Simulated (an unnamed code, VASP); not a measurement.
## Two plane-wave programs on Si

```
Si
1.0
     2.44400    0.00000    0.00000
    -1.22200    2.11657    0.00000
     0.00000    0.00000    4.15200
Si
2
Direct
  0.33333 0.66667 0.25000
  0.66667 0.33333 0.75000
```

Alike in both runs: task relaxation of cell and atoms; functional LDA; k mesh 16 × 16 × 8; occupations fermi-dirac, width 0.1 eV; no spin polarisation.

|  | VASP | unnamed code |
| --- | --- | --- |
| version | VASP 6.6.1 | unnamed code |
| potentials or method | VASP PAW LDA potentials, release 64 (Si) | PAW with the unnamed code's default frozen-core files, scalar-relativistic |
| plane-wave cutoff (eV) | 600 | 420 |
| valence electrons in the cell | 8 | 8 |

VASP gave:

```
relaxed volume (Å³/atom)                                     : 13.83
relaxed cell length with the largest relative difference (Å) : 4.549
energy change over the relaxation (meV/atom)                 : -320
```

Task: What did the unnamed code give for the same quantities?

Result: Relaxed volume (Å³/atom): 13.82; relaxed cell length with the largest relative difference (Å): 4.548; energy change over the relaxation (meV/atom): -317.

Caveats: the volume moved by over 15 % (VASP).

Run times:

- unnamed code: 10 s of wall time on 1 thread of an Intel Xeon Platinum 8488C (Sapphire Rapids), started by `dft run input.yaml --threads 1 --pin off --max-ram 3072MiB --backend cpu --events-out ev --progress --plain --runs-dir out`.

Each time is that of a single run on a shared host, so it is rough. The unnamed code's time covers its whole relaxation, of 9 steps. The unnamed code was a development build.
